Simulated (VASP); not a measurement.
# InBi (F-43m) in VASP: a series of runs, part 2 of 2

VASP 6.6.1. Earlier steps stand in the parts before.

### 3 Single point, r2SCAN (37.40 Å³/atom)

This run uses another cell than the first one, of 37.40 Å³/atom.

POSCAR reads:

```
InBi
1.0
    0.0000000000      3.3442526772      3.3442526772
    3.3442526772      0.0000000000      3.3442526772
    3.3442526772      3.3442526772      0.0000000000
In Bi
1 1
Direct
    0.0000000000      0.0000000000      0.0000000000
    0.2500000000      0.2500000000      0.2500000000
```

INCAR.step1 reads:

```
PREC = Accurate ; ENCUT = 520
ISMEAR = 0 ; SIGMA = 0.1
LREAL = False ; LASPH = True
NELM = 60 ; NBANDS = 21
GGA = PE ; ALGO = Normal
EDIFF = 1E-4 ; LWAVE = True
LCHARG = False
```

INCAR.step2 reads:

```
PREC = Accurate ; ENCUT = 520
EDIFF = 1E-6 ; ISMEAR = 0
SIGMA = 0.1 ; LREAL = False
LASPH = True ; NELM = 60
ALGO = Normal ; ISIF = 2
LWAVE = False ; LCHARG = False
METAGGA = R2SCAN ; LMIXTAU = True
NBANDS = 21 ; ISTART = 1
```

KPOINTS reads:

```
Automatic mesh
0
Gamma
  12 12 12
```

Potentials or basis: VASP PAW PBE potentials, release 64 (In_d, Bi_d).

The run is started by

```
$ cat potpaw_PBE.64/In_d/POTCAR potpaw_PBE.64/Bi_d/POTCAR > POTCAR
$ cp INCAR.step1 INCAR
$ mpirun -np 1 vasp_std > vasp.out
$ cp INCAR.step2 INCAR
$ mpirun -np 1 vasp_std > vasp.out
```

OUTCAR:

```text
PREC = Accurate
   ENCUT = 520
   EDIFF = 1E-6
   ISMEAR = 0
   LREAL = False
   LASPH = True
   NELM = 60
   ISIF = 2
   METAGGA = R2SCAN
   ISTART = 1

 ion  position               nearest neighbor table
   1  0.000  0.000  0.000-   2 2.90   2 2.90   2 2.90   2 2.90
   2  0.250  0.250  0.250-   1 2.90   1 2.90   1 2.90   1 2.90

  LATTYP: Found a face centered cubic cell.
 ALAT       =     6.6885053544

  Lattice vectors:

 A1 = (   0.0000000000,   3.3442526772,   3.3442526772)
 A2 = (   3.3442526772,   0.0000000000,   3.3442526772)
 A3 = (   3.3442526772,   3.3442526772,   0.0000000000)

Analysis of symmetry for initial positions (statically):
=====================================================================
 Subroutine PRICEL returns:
 Original cell was already a primitive cell.

 Routine SETGRP: Setting up the symmetry group for a
 face centered cubic supercell.

 Subroutine GETGRP returns: Found 24 space group operations
 (whereof 24 operations were pure point group operations)
 out of a pool of 48 trial point group operations.

The static configuration has the point symmetry T_d .

Analysis of symmetry for dynamics (positions and initial velocities):
=====================================================================
 Subroutine PRICEL returns:
 Original cell was already a primitive cell.

 Routine SETGRP: Setting up the symmetry group for a
 face centered cubic supercell.

 Subroutine GETGRP returns: Found 24 space group operations
 (whereof 24 operations were pure point group operations)
 out of a pool of 48 trial point group operations.

The dynamic configuration has the point symmetry T_d .

 Subroutine INISYM returns: Found 24 space group operations
 (whereof 24 operations are pure point group operations),
 and found     1 'primitive' translations

----------------------------------------------------------------------------------------

                                     Primitive cell

  volume of cell :      74.8044

  direct lattice vectors                    reciprocal lattice vectors
     0.000000000  3.344252677  3.344252677    -0.149510234  0.149510234  0.149510234
     3.344252677  0.000000000  3.344252677     0.149510234 -0.149510234  0.149510234
     3.344252677  3.344252677  0.000000000     0.149510234  0.149510234 -0.149510234

  length of vectors
     4.729487492  4.729487492  4.729487492     0.258959321  0.258959321  0.258959321

  position of ions in fractional coordinates (direct lattice)
     0.000000000  0.000000000  0.000000000
     0.250000000  0.250000000  0.250000000

  ion indices of the primitive-cell ions
   primitive index   ion index
                 1           1
                 2           2

----------------------------------------------------------------------------------------

 KPOINTS: Automatic mesh

Automatic generation of k-mesh.
 Grid dimensions read from file:
 generate k-points for:   12   12   12

 Generating k-lattice:

  Cartesian coordinates                     Fractional coordinates (reciprocal lattice)
    -0.012459186  0.012459186  0.012459186     0.083333333  0.000000000  0.000000000
     0.012459186 -0.012459186  0.012459186     0.000000000  0.083333333  0.000000000
     0.012459186  0.012459186 -0.012459186     0.000000000  0.000000000  0.083333333

  Length of vectors
     0.021579943  0.021579943  0.021579943

  Shift w.r.t. Gamma in fractional coordinates (k-lattice)
     0.000000000  0.000000000  0.000000000

 Subroutine IBZKPT returns following result:
 ===========================================

 Found     72 irreducible k-points:

 Following reciprocal coordinates:
            Coordinates               Weight
  0.000000  0.000000  0.000000      1.000000
  0.083333  0.000000  0.000000      8.000000
  0.166667  0.000000  0.000000      8.000000
  0.250000  0.000000  0.000000      8.000000
  0.333333  0.000000  0.000000      8.000000
  0.416667  0.000000  0.000000      8.000000
[... 16 lines left out ...]
  0.500000  0.166667  0.000000     24.000000
 -0.416667  0.166667  0.000000     24.000000
 [... further k-points ...]
   k-points           NKPTS =     72   k-points in BZ     NKDIM =     72   number of bands    NBANDS=     21
   number of dos      NEDOS =    301   number of ions     NIONS =      2
   total plane-waves  NPLWV =  46656
   dimension x,y,z NGX =    36 NGY =   36 NGZ =   36
   dimension x,y,z NGXF=    72 NGYF=   72 NGZF=   72
   ions per type =               1   1
   NGX,Y,Z   is equivalent  to a cutoff of  12.65, 12.65, 12.65 a.u.
   NGXF,Y,Z  is equivalent  to a cutoff of  25.31, 25.31, 25.31 a.u.
 SYSTEM =  unknown system
   PREC   = accura    normal or accurate (medium, high low for compatibility)
   ISTART =      1    job   : 0-new  1-cont  2-samecut
   ICHARG =      0    charge: 1-file 2-atom 10-const
   ISPIN  =      1    spin polarized calculation?
   LNONCOLLINEAR =      F non collinear calculations
   LSORBIT =      F    spin-orbit coupling
   LASPH  =      T    aspherical Exc in radial PAW
   ENCUT  =  520.0 eV  38.22 Ry    6.18 a.u.   8.79  8.79  8.79*2*pi/ulx,y,z
   NELM   =     60;   NELMIN=  2; NELMDL=  0     # of ELM steps
   EDIFF  = 0.1E-05   stopping-criterion for ELM
   LREAL  =      F    real-space projection
   EDIFFG = 0.1E-04   stopping-criterion for IOM
   NSW    =      0    number of steps for IOM
   IBRION =     -1    ionic relax: 0-MD 1-quasi-New 2-CG
   NFREE  =      0    steps in history (QN), initial steepest desc. (CG)
   ISIF   =      2    stress and relaxation
   ISYM   =      2    0-nonsym 1-usesym 2-fastsym
   POTIM  = 0.5000    time-step for ionic-motion
   TEBEG  =    0.0;   TEEND  =   0.0 temperature during run
   PSTRESS=    0.0 pullay stress
   NELECT =      28.0000    total number of electrons
   NUPDOWN=      -1.0000    fix difference up-down
   EMIN   =  10.00;   EMAX   =-10.00  energy-range for DOS
   EFERMI =   0.00;   METHOD = LEGACY
   ISMEAR =     0;   SIGMA  =   0.10  broadening in eV -4-tet -1-fermi 0-gaus
   EFERMI_NEDOS =   21; number of points for ismear=-14 and -15
   IALGO  =     38    algorithm
   IMIX   =      4    mixing-type and parameters
     AMIX     =   0.40;   BMIX     =  1.00
     AMIX_MAG =   1.60;   BMIX_MAG =  1.00
  volume/ion in A,a.u.               =      37.40       252.40
  Fermi-wavevector in a.u.,A,eV,Ry     =   1.179827  2.229550 18.939206  1.391992
  Thomas-Fermi vector in A             =   2.316131
   LORBIT       =      0    0 simple, 1 ext, 2 COOP (PROOUT), +10 PAW based schemes
   METAGGA = R2SCAN    functional components
   LHFCALC =     F    Hartree Fock is set to
   AEXX    =    0.0000 exact exchange contribution
   IVDW    =     0    specifies the selected vdW correction
   LEPSILON=     F    determine dielectric tensor
   LRPA    =     F    only Hartree local field effects (RPA)
 non-spin polarized calculation
 Gauss-broadening in eV      SIGMA  =   0.10
  energy-cutoff  :      520.00
  volume of cell :       74.80
 maximum number of plane-waves:      2044
   NGX = 17   NGY = 17   NGZ = 17

 number of electron      28.0000013 magnetization

 Free energy of the ion-electron system (eV)
  ---------------------------------------------------
  ext. energy  EPLUGINS =         0.00000000
  ---------------------------------------------------
  free energy    TOTEN  =       -81.24096877 eV

  energy without entropy =      -81.24054988  energy(sigma->0) =      -81.24075933

 E-fermi :   4.7084     XC(G=0):  -9.2641

 val. band max:        4.6845272673   @ k =   0.0000   0.0000   0.0000
 cond. band min:       4.7796299931   @ k =   0.5000   0.0000   0.0000
 fundamental gap:      0.0951027258
 Fermi energy:         4.7083728499

 k-point     1 :       0.0000    0.0000    0.0000
  band No.  band energies     occupation
      1     -18.4001      2.00000
      2     -18.4001      2.00000
      3     -18.4001      2.00000
      4     -18.3633      2.00000
      5     -18.3633      2.00000
      6     -10.5397      2.00000
[... 13 lines left out ...]
     20      13.5333      0.00000
     21      13.5333      0.00000
[... 529 lines left out ...]
 k-point    24 :      -0.4167    0.1667    0.0000
  band No.  band energies     occupation
      1     -18.3996      2.00000
      2     -18.3977      2.00000
      3     -18.3966      2.00000
      4     -18.3613      2.00000
      5     -18.3603      2.00000
      6     -10.6271      2.00000
[... 13 lines left out ...]
     20      13.1167      0.00000
     21      13.2310      0.00000

 [... further k-points ...]

------------------------ aborting loop because EDIFF is reached ----------------------------------------

  FORCE on cell =-STRESS in cart. coord.  units (eV):
  Direction    XX          YY          ZZ          XY          YZ          ZX
  --------------------------------------------------------------------------------------
  -------------------------------------------------------------------------------------
  Total        0.5371072      0.5371072      0.5371072      0.0000000     -0.0000000      0.0000000
  in kB       11.5038798     11.5038798     11.5038798      0.0000000     -0.0000000      0.0000000
  external PRESSURE =      11.5038798 kB  Pullay stress =       0.0000000 kB

 VOLUME and BASIS-vectors are now :
 -----------------------------------------------------------------------------
  energy-cutoff  :      520.00
  volume of cell :       74.80
      direct lattice vectors                 reciprocal lattice vectors
     0.000000000  3.344252677  3.344252677    -0.149510234  0.149510234  0.149510234
     3.344252677  0.000000000  3.344252677     0.149510234 -0.149510234  0.149510234
     3.344252677  3.344252677  0.000000000     0.149510234  0.149510234 -0.149510234

 POSITION                                       TOTAL-FORCE (eV/Angst)
 -----------------------------------------------------------------------------------
      0.00000      0.00000      0.00000        -0.000000      0.000000     -0.000000
      1.67213      1.67213      1.67213         0.000000     -0.000000      0.000000
 -----------------------------------------------------------------------------------
    total drift:                               -0.000002     -0.000002     -0.000002

  FREE ENERGIE OF THE ION-ELECTRON SYSTEM (eV)
  ---------------------------------------------------
  free  energy   TOTEN  =       -81.2409687700 eV

  energy  without entropy=      -81.2405498818  energy(sigma->0) =      -81.24075933
```

OUTCAR.step1:

```text
PREC = Accurate
   ENCUT = 520
   ISMEAR = 0
   LREAL = False
   LASPH = True
[... 797 lines left out ...]
      0.00000      0.00000      0.00000        -0.000000     -0.000000     -0.000000
      1.67213      1.67213      1.67213         0.000000      0.000000      0.000000
 -----------------------------------------------------------------------------------
    total drift:                               -0.000000     -0.000000     -0.000000

  FREE ENERGIE OF THE ION-ELECTRON SYSTEM (eV)
  ---------------------------------------------------
  free  energy   TOTEN  =        -6.4004413933 eV

  energy  without entropy=       -6.3991382320  energy(sigma->0) =       -6.39978981
```

OSZICAR.step1:

```text
N       E                     dE             d eps       ncg     rms          rms(c)
DAV:   1     0.256690730949E+03    0.25669E+03   -0.14148E+04  3024   0.159E+03
DAV:   2     0.162874526407E+02   -0.24040E+03   -0.23552E+03  3079   0.404E+02
DAV:   3    -0.559963708928E+01   -0.21887E+02   -0.21760E+02  3587   0.139E+02
DAV:   4    -0.641725324899E+01   -0.81762E+00   -0.81714E+00  3648   0.292E+01
DAV:   5    -0.646764717975E+01   -0.50394E-01   -0.50392E-01  4701   0.623E+00    0.307E+00
DAV:   6    -0.640823144834E+01    0.59416E-01   -0.10882E-01  4155   0.438E+00    0.172E+00
DAV:   7    -0.639873778029E+01    0.94937E-02   -0.56051E-02  4718   0.234E+00    0.334E-01
DAV:   8    -0.639968060702E+01   -0.94283E-03   -0.64207E-03  3620   0.100E+00    0.127E-01
DAV:   9    -0.640036928258E+01   -0.68868E-03   -0.90829E-04  3515   0.231E-01    0.480E-02
DAV:  10    -0.640044139331E+01   -0.72111E-04   -0.99754E-05  3048   0.841E-02
   1 F= -.64004414E+01 E0= -.63997898E+01  d E =-.130316E-02
```

It took 11 min on 1 thread of Intel Xeon 8259CL, shared host; peak memory 0.29 GiB.

Results:

- Free energy: -81.2410 eV
- Pressure: 1.2 GPa
- Band gap on the k mesh: zero (filled and empty bands touch)

Caveat: the PAW data sets were made with another functional, which shifts forces and pressure a little; spin-orbit coupling is left out, which moves the levels of the heavy elements.
